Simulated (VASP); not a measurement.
# CdBr2 (R-3m) in VASP: further runs

The runs below take CdBr2 through single point, with PBEsol.

Program: VASP 6.6.1. These are calculated values, not measurements. Logs are shortened: lines on timing, memory, paths and dates and some standing lists are left out, and cuts for length are marked.

## 1. The cell of the first run

Symmetry: R-3m, No. 166, trigonal system. Conventional cell: a = 4.009 Å, b = 4.009 Å, c = 19.230 Å, α = 90.00°, β = 90.00°, γ = 120.00°. Within 3.7 Å of Cd (site symmetry -3m) lie 6 Br at 2.82 Å. Br (site symmetry 3m) has 3 Cd at 2.82 Å within 3.7 Å.

## 2. Single point, PBEsol (strain +0.015 along x and y, +0.030 along z)

The input, INCAR:

```
SYSTEM = CdBr2
ALGO = Normal
EDIFF = 1E-6
ENCUT = 520
GGA = PS
ISIF = 2
ISMEAR = 0
LASPH = .TRUE.
LCHARG = .TRUE.
LELF = .TRUE.
LREAL = .FALSE.
LVHAR = .TRUE.
LWAVE = .FALSE.
NBANDS = 20
NELM = 100
PREC = Accurate
SIGMA = 0.05
```

The input, KPOINTS:

```
k-points
0
G
  6 6 6
  0 0 0
```

The input, POSCAR:

```
CdBr2
1.0
    2.0046249242      1.1573707396      6.4100299000
   -2.0046249242      1.1573707396      6.4100299000
    0.0000000000     -2.3147414792      6.4100299000
Cd Br
1 2
Direct
    0.0000000000      0.0000000000      0.0000000000
    0.2500000000      0.2500000000      0.2500000000
    0.7500000000      0.7500000000      0.7500000000
```

Potentials or basis: VASP PAW PBE potentials, release 64 (Cd, Br).

Run with:

```bash
> cat potpaw_PBE.64/Cd/POTCAR potpaw_PBE.64/Br/POTCAR > POTCAR
> mpirun -np 1 vasp_std > vasp.out
```

OUTCAR:

```text
SYSTEM = CdBr2
   EDIFF = 1E-6
   ENCUT = 520
   GGA = PS
   ISIF = 2
   ISMEAR = 0
   LASPH = .TRUE.
   LREAL = .FALSE.
   NELM = 100
   PREC = Accurate

 ion  position               nearest neighbor table
   1  0.000  0.000  0.000-   3 2.82   2 2.82   3 2.82   3 2.82   2 2.82   2 2.82
   2  0.250  0.250  0.250-   1 2.82   1 2.82   1 2.82
   3  0.750  0.750  0.750-   1 2.82   1 2.82   1 2.82

  LATTYP: Found a trigonal (rhomboedric) cell.
 ALAT       =     6.8151677481
 COS(alpha) =     0.8269613384

  Lattice vectors:

 A1 = (   2.0046249242,   1.1573707396,   6.4100299000)
 A2 = (  -2.0046249242,   1.1573707396,   6.4100299000)
 A3 = (   0.0000000000,  -2.3147414792,   6.4100299000)

Analysis of symmetry for initial positions (statically):
=====================================================================
 Subroutine PRICEL returns:
 Original cell was already a primitive cell.

 Routine SETGRP: Setting up the symmetry group for a
 trigonal (rhombohedral) supercell.

 Subroutine GETGRP returns: Found 12 space group operations
 (whereof 12 operations were pure point group operations)
 out of a pool of 12 trial point group operations.

The static configuration has the point symmetry D_3d.

Analysis of symmetry for dynamics (positions and initial velocities):
=====================================================================
 Subroutine PRICEL returns:
 Original cell was already a primitive cell.

 Routine SETGRP: Setting up the symmetry group for a
 trigonal (rhombohedral) supercell.

 Subroutine GETGRP returns: Found 12 space group operations
 (whereof 12 operations were pure point group operations)
 out of a pool of 12 trial point group operations.

The dynamic configuration has the point symmetry D_3d.

 Subroutine INISYM returns: Found 12 space group operations
 (whereof 12 operations are pure point group operations),
 and found     1 'primitive' translations

----------------------------------------------------------------------------------------

                                     Primitive cell

  volume of cell :      89.2312

  direct lattice vectors                    reciprocal lattice vectors
     2.004624924  1.157370740  6.410029900     0.249423218  0.144004562  0.052001838
    -2.004624924  1.157370740  6.410029900    -0.249423218  0.144004562  0.052001838
     0.000000000 -2.314741479  6.410029900     0.000000000 -0.288009124  0.052001838

  length of vectors
     6.815167748  6.815167748  6.815167748     0.292666101  0.292666101  0.292666101

  position of ions in fractional coordinates (direct lattice)
     0.000000000  0.000000000  0.000000000
     0.250000000  0.250000000  0.250000000
     0.750000000  0.750000000  0.750000000

  ion indices of the primitive-cell ions
   primitive index   ion index
                 1           1
                 2           2
                 3           3

----------------------------------------------------------------------------------------

 KPOINTS: k-points

Automatic generation of k-mesh.
 Grid dimensions read from file:
 generate k-points for:    6    6    6

 Generating k-lattice:

  Cartesian coordinates                     Fractional coordinates (reciprocal lattice)
     0.041570536  0.024000760  0.008666973     0.166666667 -0.000000000 -0.000000000
    -0.041570536  0.024000760  0.008666973    -0.000000000  0.166666667 -0.000000000
     0.000000000 -0.048001521  0.008666973    -0.000000000 -0.000000000  0.166666667

  Length of vectors
     0.048777684  0.048777684  0.048777684

  Shift w.r.t. Gamma in fractional coordinates (k-lattice)
     0.000000000  0.000000000  0.000000000

 Subroutine IBZKPT returns following result:
 ===========================================

 Found     32 irreducible k-points:

 Following reciprocal coordinates:
            Coordinates               Weight
  0.000000  0.000000  0.000000      1.000000
  0.166667  0.000000  0.000000      6.000000
  0.333333  0.000000 -0.000000      6.000000
  0.500000  0.000000 -0.000000      3.000000
  0.166667  0.166667  0.000000      6.000000
  0.333333  0.166667 -0.000000     12.000000
[... 16 lines left out ...]
  0.500000  0.500000  0.166667      6.000000
 -0.333333  0.500000  0.166667     12.000000
 [... further k-points ...]
   k-points           NKPTS =     32   k-points in BZ     NKDIM =     32   number of bands    NBANDS=     20
   number of dos      NEDOS =    301   number of ions     NIONS =      3
   total plane-waves  NPLWV = 157464
   dimension x,y,z NGX =    54 NGY =   54 NGZ =   54
   dimension x,y,z NGXF=   108 NGYF=  108 NGZF=  108
   ions per type =               1   2
   NGX,Y,Z   is equivalent  to a cutoff of  13.17, 13.17, 13.17 a.u.
   NGXF,Y,Z  is equivalent  to a cutoff of  26.35, 26.35, 26.35 a.u.
 SYSTEM =  CdBr2
   PREC   = accura    normal or accurate (medium, high low for compatibility)
   ISTART =      0    job   : 0-new  1-cont  2-samecut
   ICHARG =      2    charge: 1-file 2-atom 10-const
   ISPIN  =      1    spin polarized calculation?
   LNONCOLLINEAR =      F non collinear calculations
   LSORBIT =      F    spin-orbit coupling
   LASPH  =      T    aspherical Exc in radial PAW
   ENCUT  =  520.0 eV  38.22 Ry    6.18 a.u.  12.67 12.67 12.67*2*pi/ulx,y,z
   NELM   =    100;   NELMIN=  2; NELMDL= -5     # of ELM steps
   EDIFF  = 0.1E-05   stopping-criterion for ELM
   LREAL  =      F    real-space projection
   EDIFFG = 0.1E-04   stopping-criterion for IOM
   NSW    =      0    number of steps for IOM
   IBRION =     -1    ionic relax: 0-MD 1-quasi-New 2-CG
   NFREE  =      0    steps in history (QN), initial steepest desc. (CG)
   ISIF   =      2    stress and relaxation
   ISYM   =      2    0-nonsym 1-usesym 2-fastsym
   POTIM  = 0.5000    time-step for ionic-motion
   TEBEG  =    0.0;   TEEND  =   0.0 temperature during run
   PSTRESS=    0.0 pullay stress
   NELECT =      26.0000    total number of electrons
   NUPDOWN=      -1.0000    fix difference up-down
   EMIN   =  10.00;   EMAX   =-10.00  energy-range for DOS
   EFERMI =   0.00;   METHOD = LEGACY
   ISMEAR =     0;   SIGMA  =   0.05  broadening in eV -4-tet -1-fermi 0-gaus
   EFERMI_NEDOS =   21; number of points for ismear=-14 and -15
   IALGO  =     38    algorithm
   IMIX   =      4    mixing-type and parameters
     AMIX     =   0.40;   BMIX     =  1.00
     AMIX_MAG =   1.60;   BMIX_MAG =  1.00
  volume/ion in A,a.u.               =      29.74       200.72
  Fermi-wavevector in a.u.,A,eV,Ry     =   1.085326  2.050969 16.026752  1.177933
  Thomas-Fermi vector in A             =   2.221437
   LORBIT       =      0    0 simple, 1 ext, 2 COOP (PROOUT), +10 PAW based schemes
   GGA     = PS    functional components
   LHFCALC =     F    Hartree Fock is set to
   AEXX    =    0.0000 exact exchange contribution
   IVDW    =     0    specifies the selected vdW correction
   LEPSILON=     F    determine dielectric tensor
   LRPA    =     F    only Hartree local field effects (RPA)
 non-spin polarized calculation
 Gauss-broadening in eV      SIGMA  =   0.05
  energy-cutoff  :      520.00
  volume of cell :       89.23
 maximum number of plane-waves:      2453
 NGX is ok and might be reduce to    54
   NGX = 25   NGY = 25   NGZ = 25

 number of electron      25.9999999 magnetization

 Free energy of the ion-electron system (eV)
  ---------------------------------------------------
  ext. energy  EPLUGINS =         0.00000000
  ---------------------------------------------------
  free energy    TOTEN  =        -7.42540081 eV

  energy without entropy =       -7.42540081  energy(sigma->0) =       -7.42540081

 E-fermi :  -0.2367     XC(G=0):  -8.7790

 val. band max:       -0.4998903552   @ k =  -0.1667   0.1667   0.0000
 cond. band min:       2.0903952767   @ k =   0.0000   0.0000   0.0000
 fundamental gap:      2.5902856319
 Fermi energy:        -0.2367229658

 k-point     1 :       0.0000    0.0000    0.0000
  band No.  band energies     occupation
      1     -14.2204      2.00000
      2     -13.6756      2.00000
      3      -7.4061      2.00000
      4      -7.4061      2.00000
      5      -7.2904      2.00000
      6      -7.1339      2.00000
[... 12 lines left out ...]
     19      10.1788      0.00000
     20      10.1788      0.00000

 k-point     2 :       0.1667    0.0000    0.0000
  band No.  band energies     occupation
      1     -14.1146      2.00000
      2     -13.6648      2.00000
      3      -7.3745      2.00000
      4      -7.3574      2.00000
      5      -7.2389      2.00000
      6      -7.1498      2.00000
[... 12 lines left out ...]
     19       9.6302      0.00000
     20      10.5399      0.00000

 k-point     3 :       0.3333    0.0000   -0.0000
  band No.  band energies     occupation
      1     -13.8815      2.00000
      2     -13.6497      2.00000
      3      -7.3447      2.00000
      4      -7.3000      2.00000
      5      -7.1741      2.00000
      6      -7.1052      2.00000
[... 12 lines left out ...]
     19       8.8034      0.00000
     20       9.9791      0.00000

 k-point     4 :       0.5000    0.0000   -0.0000
  band No.  band energies     occupation
      1     -13.7323      2.00000
      2     -13.6662      2.00000
      3      -7.3461      2.00000
      4      -7.3039      2.00000
      5      -7.1737      2.00000
      6      -7.0419      2.00000
[... 12 lines left out ...]
     19       9.2914      0.00000
     20      10.0640      0.00000

 k-point     5 :       0.1667    0.1667    0.0000
  band No.  band energies     occupation
      1     -14.1063      2.00000
      2     -13.6746      2.00000
      3      -7.3743      2.00000
      4      -7.3536      2.00000
      5      -7.2405      2.00000
      6      -7.1495      2.00000
[... 12 lines left out ...]
     19       9.5815      0.00000
     20      10.4664      0.00000
[... 353 lines left out ...]
      6      -7.0991      2.00000
[... 12 lines left out ...]
     19       9.3940      0.00000
     20      10.2886      0.00000

 k-point    22 :      -0.1667    0.3333    0.1667
  band No.  band energies     occupation
      1     -13.7499      2.00000
      2     -13.6491      2.00000
      3      -7.3174      2.00000
      4      -7.2494      2.00000
      5      -7.1523      2.00000
      6      -7.0963      2.00000
[... 12 lines left out ...]
     19       9.2510      0.00000
     20      10.2321      0.00000

 k-point    23 :       0.5000    0.5000    0.1667
  band No.  band energies     occupation
      1     -13.8147      2.00000
      2     -13.7189      2.00000
      3      -7.3420      2.00000
      4      -7.2971      2.00000
      5      -7.1638      2.00000
      6      -7.1185      2.00000
[... 12 lines left out ...]
     19       9.0515      0.00000
     20      10.2989      0.00000

 k-point    24 :      -0.3333    0.5000    0.1667
  band No.  band energies     occupation
      1     -13.7086      2.00000
      2     -13.6898      2.00000
      3      -7.3112      2.00000
      4      -7.2522      2.00000
      5      -7.1552      2.00000
      6      -7.1018      2.00000
[... 12 lines left out ...]
     19       9.5108      0.00000
     20      10.6979      0.00000

 [... further k-points ...]

------------------------ aborting loop because EDIFF is reached ----------------------------------------

  FORCE on cell =-STRESS in cart. coord.  units (eV):
  Direction    XX          YY          ZZ          XY          YZ          ZX
  --------------------------------------------------------------------------------------
  -------------------------------------------------------------------------------------
  Total       -0.8488533     -0.8488533     -0.9344301      0.0000000      0.0000000      0.0000000
  in kB      -15.2414500    -15.2414500    -16.7780113      0.0000000      0.0000000      0.0000000
  external PRESSURE =     -15.7536371 kB  Pullay stress =       0.0000000 kB

 VOLUME and BASIS-vectors are now :
 -----------------------------------------------------------------------------
  energy-cutoff  :      520.00
  volume of cell :       89.23
      direct lattice vectors                 reciprocal lattice vectors
     2.004624924  1.157370740  6.410029900     0.249423218  0.144004562  0.052001838
    -2.004624924  1.157370740  6.410029900    -0.249423218  0.144004562  0.052001838
     0.000000000 -2.314741479  6.410029900     0.000000000 -0.288009124  0.052001838

 POSITION                                       TOTAL-FORCE (eV/Angst)
 -----------------------------------------------------------------------------------
      0.00000      0.00000      0.00000         0.000000     -0.000000      0.000000
      0.00000      0.00000      4.80752         0.000000     -0.000000      0.349388
      0.00000      0.00000     14.42257         0.000000      0.000000     -0.349388
 -----------------------------------------------------------------------------------
    total drift:                                0.000000     -0.000000     -0.000000

  FREE ENERGIE OF THE ION-ELECTRON SYSTEM (eV)
  ---------------------------------------------------
  free  energy   TOTEN  =        -7.4254008116 eV

  energy  without entropy=       -7.4254008116  energy(sigma->0) =       -7.42540081
```

Wall time 2 min (1 thread of AMD EPYC 7R13 (Zen 3), shared host); peak memory 0.37 GiB.

Results:

| Quantity | Value |
| --- | --- |
| Free energy | -7.4254 eV |
| Pressure | -1.6 GPa |
| Largest force | 0.349 eV/Å |
| Band gap on the k mesh | 2.59 eV (least direct gap 2.73 eV) |

Forces on the atoms (eV/Å):
```
Cd   0.000  0.000  0.000
Br   0.000  0.000  0.349
Br   0.000  0.000 -0.349
```

Stress tensor (GPa, compression positive):
```
-1.52  0.00  0.00
 0.00 -1.52  0.00
 0.00  0.00 -1.68
```

Caveat: the cell differs from its parent crystal (strain +0.015 along x and y, +0.030 along z); the PAW data sets were made with another functional, which shifts forces and pressure a little.

## 3. Single point, PBEsol (strain +0.030 along x and y, +0.015 along z)

The input, INCAR:

```
PREC = Accurate
ENCUT = 520
EDIFF = 1E-6
ISMEAR = 0
SIGMA = 0.05
LREAL = F
LASPH = T
NELM = 100
ALGO = Normal
ISIF = 2
LWAVE = F
LCHARG = F
GGA = PS
NBANDS = 20
```

The input, KPOINTS:

```
regular mesh
0
Gamma
  6 6 6
```

The input, POSCAR:

```
CdBr2
1.0
    2.0342499231      1.1744747407      6.3166799500
   -2.0342499231      1.1744747407      6.3166799500
    0.0000000000     -2.3489494814      6.3166799500
Cd Br
1 2
Direct
    0.0000000000      0.0000000000      0.0000000000
    0.2500000000      0.2500000000      0.2500000000
    0.7500000000      0.7500000000      0.7500000000
```

Potentials or basis: VASP PAW PBE potentials, release 64 (Cd, Br).

Run with:

```bash
> cat potpaw_PBE.64/Cd/POTCAR potpaw_PBE.64/Br/POTCAR > POTCAR
> mpirun -np 1 vasp_std > vasp.out
```

OUTCAR:

```text
PREC = Accurate
   ENCUT = 520
   EDIFF = 1E-6
   ISMEAR = 0
   LREAL = F
   LASPH = T
   NELM = 100
   ISIF = 2
   GGA = PS

 ion  position               nearest neighbor table
   1  0.000  0.000  0.000-   3 2.83   2 2.83   3 2.83   3 2.83   2 2.83   2 2.83
   2  0.250  0.250  0.250-   1 2.83   1 2.83   1 2.83
   3  0.750  0.750  0.750-   1 2.83   1 2.83   1 2.83

  LATTYP: Found a trigonal (rhomboedric) cell.
 ALAT       =     6.7392884830
 COS(alpha) =     0.8177739264

  Lattice vectors:

 A1 = (   2.0342499231,   1.1744747407,   6.3166799500)
 A2 = (  -2.0342499231,   1.1744747407,   6.3166799500)
 A3 = (   0.0000000000,  -2.3489494814,   6.3166799500)

Analysis of symmetry for initial positions (statically):
=====================================================================
 Subroutine PRICEL returns:
 Original cell was already a primitive cell.

 Routine SETGRP: Setting up the symmetry group for a
 trigonal (rhombohedral) supercell.

[... 164 lines left out ...]
  free energy    TOTEN  =        -7.40731257 eV

  energy without entropy =       -7.40731257  energy(sigma->0) =       -7.40731257

 E-fermi :  -0.3572     XC(G=0):  -8.7150

 val. band max:       -0.5725829643   @ k =  -0.1667   0.1667   0.0000
 cond. band min:       1.8955455699   @ k =   0.0000   0.0000   0.0000
 fundamental gap:      2.4681285341
 Fermi energy:        -0.3571577066

 k-point     1 :       0.0000    0.0000    0.0000
  band No.  band energies     occupation
      1     -14.2625      2.00000
      2     -13.7075      2.00000
      3      -7.4955      2.00000
      4      -7.4955      2.00000
      5      -7.3755      2.00000
      6      -7.2323      2.00000
[... 541 lines left out ...]
     19       9.2730      0.00000
     20      10.5871      0.00000

 [... further k-points ...]

------------------------ aborting loop because EDIFF is reached ----------------------------------------

  FORCE on cell =-STRESS in cart. coord.  units (eV):
  Direction    XX          YY          ZZ          XY          YZ          ZX
  --------------------------------------------------------------------------------------
  -------------------------------------------------------------------------------------
  Total       -1.3317505     -1.3317505     -0.9703247      0.0000000      0.0000000      0.0000000
  in kB      -23.5638006    -23.5638006    -17.1687850      0.0000000      0.0000000      0.0000000
  external PRESSURE =     -21.4321287 kB  Pullay stress =       0.0000000 kB

 VOLUME and BASIS-vectors are now :
 -----------------------------------------------------------------------------
  energy-cutoff  :      520.00
  volume of cell :       90.55
      direct lattice vectors                 reciprocal lattice vectors
     2.034249923  1.174474741  6.316679950     0.245790841  0.141907408  0.052770338
    -2.034249923  1.174474741  6.316679950    -0.245790841  0.141907408  0.052770338
     0.000000000 -2.348949481  6.316679950     0.000000000 -0.283814817  0.052770338

 POSITION                                       TOTAL-FORCE (eV/Angst)
 -----------------------------------------------------------------------------------
      0.00000      0.00000      0.00000         0.000000     -0.000000     -0.000000
      0.00000      0.00000      4.73751         0.000000      0.000000      0.373295
      0.00000      0.00000     14.21253         0.000000     -0.000000     -0.373295
 -----------------------------------------------------------------------------------
    total drift:                               -0.000000     -0.000000     -0.000000

  FREE ENERGIE OF THE ION-ELECTRON SYSTEM (eV)
  ---------------------------------------------------
  free  energy   TOTEN  =        -7.4073125712 eV

  energy  without entropy=       -7.4073125712  energy(sigma->0) =       -7.40731257
```

Run time: 95 s. Hardware: 1 thread of AMD EPYC 7R13 (Zen 3), shared host; peak memory 0.33 GiB.

What came out:

| Quantity | Value |
| --- | --- |
| Free energy | -7.4073 eV |
| Pressure | -2.1 GPa |
| Largest force | 0.373 eV/Å |
| Band gap on the k mesh | 2.47 eV (least direct gap 2.61 eV) |

Forces on the atoms (eV/Å):
```
Cd   0.000  0.000  0.000
Br   0.000  0.000  0.373
Br   0.000  0.000 -0.373
```

Stress tensor (GPa, compression positive):
```
-2.36  0.00  0.00
 0.00 -2.36  0.00
 0.00  0.00 -1.72
```

Levels at points of the mesh, in eV from the valence-band top:
| k point | band 10 | band 11 | band 12 | band 13 | band 14 | band 15 | band 16 | band 17 |
| --- | --- | --- | --- | --- | --- | --- | --- | --- |
| (0.00, 0.00, 0.00) | -0.46 | -0.23 | -0.23 | -0.14 | 2.47 | 5.12 | 7.71 | 7.71 |
| (0.50, 0.00, 0.00) | -1.56 | -1.29 | -0.79 | -0.41 | 3.79 | 6.27 | 7.95 | 8.54 |
| (0.50, 0.50, 0.00) | -1.49 | -1.17 | -0.13 | -0.04 | 3.19 | 5.47 | 7.58 | 8.09 |
| (0.50, 0.50, 0.50) | -0.60 | -0.60 | -0.10 | -0.10 | 3.72 | 5.10 | 7.95 | 7.95 |

Caveat: the cell differs from its parent crystal (strain +0.030 along x and y, +0.015 along z); the PAW data sets were made with another functional, which shifts forces and pressure a little. A k mesh can miss the band edges.

[end of part 1 of 2]
